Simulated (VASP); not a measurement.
# TiPd (Pmma) in VASP: further runs, part 2 of 2

VASP 6.6.1. Earlier steps stand in the parts before.

## (4) Single point, r2SCAN (16.36 Å³/atom)

This run uses another cell than the first one, of 16.36 Å³/atom.

POSCAR reads:

```
TiPd
1.0
    4.6401322168      0.0000000000      0.0000000000
    0.0000000000      2.8330642890      0.0000000000
    0.0000000000      0.0000000000      4.9784085019
Ti Pd
2 2
Direct
    0.2500000000      0.0000000000      0.7084234796
    0.7500000000      0.0000000000      0.2915765204
    0.2500000000      0.5000000000      0.1876033495
    0.7500000000      0.5000000000      0.8123966505
```

INCAR.step1 reads:

```
PREC = Accurate ; ENCUT = 520
ISMEAR = 0 ; SIGMA = 0.1
LREAL = False ; LASPH = True
NELM = 80 ; NBANDS = 30
GGA = PE ; ALGO = Normal
EDIFF = 1E-4 ; LWAVE = True
LCHARG = False
```

INCAR.step2 reads:

```
PREC = Accurate ; ENCUT = 520
EDIFF = 1E-7 ; ISMEAR = 0
SIGMA = 0.1 ; LREAL = False
LASPH = True ; NELM = 80
ALGO = Normal ; ISIF = 2
LWAVE = False ; LCHARG = False
METAGGA = R2SCAN ; LMIXTAU = True
NBANDS = 30 ; ISTART = 1
```

KPOINTS reads:

```
regular mesh
0
Gamma
  10 16 10
```

Potentials or basis: VASP PAW PBE potentials, release 64 (Ti_sv, Pd).

Command:

```bash
$ cat potpaw_PBE.64/Ti_sv/POTCAR potpaw_PBE.64/Pd/POTCAR > POTCAR
$ cp INCAR.step1 INCAR
$ mpirun -np 1 vasp_std > vasp.out
$ cp INCAR.step2 INCAR
$ mpirun -np 1 vasp_std > vasp.out
```

OUTCAR:

```text
PREC = Accurate
   ENCUT = 520
   EDIFF = 1E-7
   ISMEAR = 0
   LREAL = False
   LASPH = True
   NELM = 80
   ISIF = 2
   METAGGA = R2SCAN
   ISTART = 1

 ion  position               nearest neighbor table
   1  0.250  0.000  0.708-   4 2.77   4 2.77   4 2.77   4 2.77   3 2.77   3 2.77   3 2.95   3 2.95

   2  0.750  0.000  0.292-   3 2.77   3 2.77   3 2.77   3 2.77   4 2.77   4 2.77   4 2.95   4 2.95

   3  0.250  0.500  0.188-   2 2.77   2 2.77   2 2.77   2 2.77   1 2.77   1 2.77   1 2.95   1 2.95
                             4 2.98   4 2.98
   4  0.750  0.500  0.812-   1 2.77   1 2.77   1 2.77   1 2.77   2 2.77   2 2.77   2 2.95   2 2.95
                             3 2.98   3 2.98

  LATTYP: Found a simple orthorhombic cell.
 ALAT       =     2.8330642890
 B/A-ratio  =     1.6378492485
 C/A-ratio  =     1.7572522167

  Lattice vectors:

 A1 = (   0.0000000000,  -2.8330642890,   0.0000000000)
 A2 = (   4.6401322168,   0.0000000000,   0.0000000000)
 A3 = (   0.0000000000,   0.0000000000,   4.9784085019)

Analysis of symmetry for initial positions (statically):
[... 176 lines left out ...]
  free energy    TOTEN  =       -73.94188225 eV

  energy without entropy =      -73.92012460  energy(sigma->0) =      -73.93100342

 E-fermi :   9.2182     XC(G=0): -13.1877

 val. band max:        9.2142659453   @ k =   0.2000   0.2500   0.2000
 cond. band min:       9.2194461011   @ k =   0.4000   0.0000   0.1000
 fundamental gap:      0.0051801558
 Fermi energy:         9.2182052726

 k-point     1 :       0.0000    0.0000    0.0000
  band No.  band energies     occupation
      1     -50.5469      2.00000
      2     -50.5270      2.00000
      3     -25.8351      2.00000
      4     -25.8193      2.00000
      5     -25.7310      2.00000
      6     -25.7308      2.00000
[... 781 lines left out ...]
     29      11.1629      0.00000
     30      11.1629      0.00000

 [... further k-points ...]

------------------------ aborting loop because EDIFF is reached ----------------------------------------

  FORCE on cell =-STRESS in cart. coord.  units (eV):
  Direction    XX          YY          ZZ          XY          YZ          ZX
  --------------------------------------------------------------------------------------
  -------------------------------------------------------------------------------------
  Total       -3.2938238     -3.2174856     -3.2887531      0.0000000      0.0000000      0.0000000
  in kB      -80.6368630    -78.7680122    -80.5127284      0.0000000      0.0000000      0.0000000
  external PRESSURE =     -79.9725345 kB  Pullay stress =       0.0000000 kB

 VOLUME and BASIS-vectors are now :
 -----------------------------------------------------------------------------
  energy-cutoff  :      520.00
  volume of cell :       65.45
      direct lattice vectors                 reciprocal lattice vectors
     4.640132217  0.000000000  0.000000000     0.215511100  0.000000000  0.000000000
     0.000000000  2.833064289  0.000000000     0.000000000  0.352974694  0.000000000
     0.000000000  0.000000000  4.978408502     0.000000000  0.000000000  0.200867406

 POSITION                                       TOTAL-FORCE (eV/Angst)
 -----------------------------------------------------------------------------------
      1.16003      0.00000      3.52682        -0.000000      0.000000     -0.013955
      3.48010      0.00000      1.45159         0.000000      0.000000      0.013955
      1.16003      1.41653      0.93397         0.000000     -0.000000      0.004372
      3.48010      1.41653      4.04444         0.000000      0.000000     -0.004372
 -----------------------------------------------------------------------------------
    total drift:                                0.000000     -0.000000     -0.000000

  FREE ENERGIE OF THE ION-ELECTRON SYSTEM (eV)
  ---------------------------------------------------
  free  energy   TOTEN  =       -73.9418822532 eV

  energy  without entropy=      -73.9201245958  energy(sigma->0) =      -73.93100342
```

OUTCAR.step1:

```text
PREC = Accurate
   ENCUT = 520
   ISMEAR = 0
   LREAL = False
   LASPH = True
[... 1028 lines left out ...]
      1.16003      0.00000      3.52682         0.000000     -0.000000     -0.104213
      3.48010      0.00000      1.45159         0.000000     -0.000000      0.104213
      1.16003      1.41653      0.93397         0.000000      0.000000      0.047542
      3.48010      1.41653      4.04444         0.000000     -0.000000     -0.047542
 -----------------------------------------------------------------------------------
    total drift:                                0.000000     -0.000000     -0.000000

  FREE ENERGIE OF THE ION-ELECTRON SYSTEM (eV)
  ---------------------------------------------------
  free  energy   TOTEN  =       -28.2275522718 eV

  energy  without entropy=      -28.2040891128  energy(sigma->0) =      -28.21582069
```

OSZICAR.step1:

```text
N       E                     dE             d eps       ncg     rms          rms(c)
DAV:   1     0.491892049982E+03    0.49189E+03   -0.22108E+04 19464   0.171E+03
DAV:   2     0.173308914983E+02   -0.47456E+03   -0.45694E+03 20252   0.485E+02
DAV:   3    -0.286419930781E+02   -0.45973E+02   -0.44656E+02 31326   0.133E+02
DAV:   4    -0.321488103331E+02   -0.35068E+01   -0.34778E+01 26934   0.323E+01
DAV:   5    -0.323278636269E+02   -0.17905E+00   -0.17903E+00 25588   0.581E+00    0.146E+01
DAV:   6    -0.294652699944E+02    0.28626E+01   -0.25850E+01 26992   0.365E+01    0.106E+01
DAV:   7    -0.286640886884E+02    0.80118E+00   -0.12074E+01 24146   0.263E+01    0.503E+00
DAV:   8    -0.282286087962E+02    0.43548E+00   -0.13918E+00 24726   0.925E+00    0.146E+00
DAV:   9    -0.282395274000E+02   -0.10919E-01   -0.25228E-01 28610   0.288E+00    0.117E+00
DAV:  10    -0.282277326328E+02    0.11795E-01   -0.47529E-02 24258   0.174E+00    0.373E-01
DAV:  11    -0.282279725452E+02   -0.23991E-03   -0.30989E-03 26742   0.423E-01    0.139E-01
DAV:  12    -0.282275544647E+02    0.41808E-03   -0.85745E-04 21472   0.175E-01    0.359E-02
DAV:  13    -0.282275522718E+02    0.21929E-05   -0.68075E-05 11104   0.716E-02
   1 F= -.28227552E+02 E0= -.28215821E+02  d E =-.234632E-01
```

Wall time 65 min (1 thread of Oxide Virtual Turin-like, shared host); peak memory 0.58 GiB.

What came out:

* Free energy: -73.9419 eV
* Pressure: -8.0 GPa
* Largest force: 0.014 eV/Å
* Band gap on the k mesh: zero (bands 22 and 23 overlap by 1.55 eV)

Forces in eV/Å, atoms in the order of the input:
```
Ti   0.000  0.000 -0.014
Ti   0.000  0.000  0.014
Pd   0.000  0.000  0.004
Pd   0.000  0.000 -0.004
```

Stress tensor (GPa, compression positive):
```
-8.06  0.00  0.00
 0.00 -7.88  0.00
 0.00  0.00 -8.05
```

Levels at points of the mesh, in eV from the Fermi level:
```tsv
k point	band 20	band 21	band 22	band 23	band 24	band 25
(0.00, 0.00, 0.00)	-1.81	-0.76	-0.25	-0.09	0.19	0.59
(0.50, 0.00, 0.00)	-2.36	-0.74	-0.74	0.39	0.39	0.77
(0.00, 0.50, 0.00)	-1.48	-1.32	-0.77	0.14	0.40	0.75
(0.50, 0.50, 0.00)	-0.67	-0.48	-0.48	0.24	0.24	0.92
(0.00, 0.00, 0.50)	-2.35	-0.93	-0.40	-0.28	0.14	0.32
(0.50, 0.00, 0.50)	-2.25	-1.64	-1.64	-0.64	-0.64	0.78
(0.00, 0.50, 0.50)	-0.43	-0.28	0.18	0.26	0.54	0.56
(0.50, 0.50, 0.50)	-0.02	0.90	0.90	0.98	0.98	1.31
```

Caveat: the cell stands under tension; the PAW data sets were made with another functional, which shifts forces and pressure a little.

## (5) The runs side by side

```csv
cell,gap on the mesh (eV),pressure (GPa),largest force (eV/Å)
"a = 4.567, b = 2.774, c = 4.874 Å, 4 atoms, atomic positions A",none,0.6,0.01
"a = 4.605, b = 2.803, c = 4.926 Å, 4 atoms, atomic positions B",none,-4.1,0.01
"a = 4.640, b = 2.833, c = 4.978 Å, 4 atoms, atomic positions C",none,-8.0,0.01
```

Alike in all rows: task single point; level r2SCAN; potentials or basis VASP PAW PBE potentials, release 64 (Ti_sv, Pd); no spin polarisation; k mesh 10 × 16 × 10; cutoff (eV) 520; smearing gaussian 0.1 eV.

Caveats: the PAW data sets were made with another functional, which shifts forces and pressure a little; the cell stands under tension (at least some runs).

Absolute energies hang on the potentials; compare differences alone.
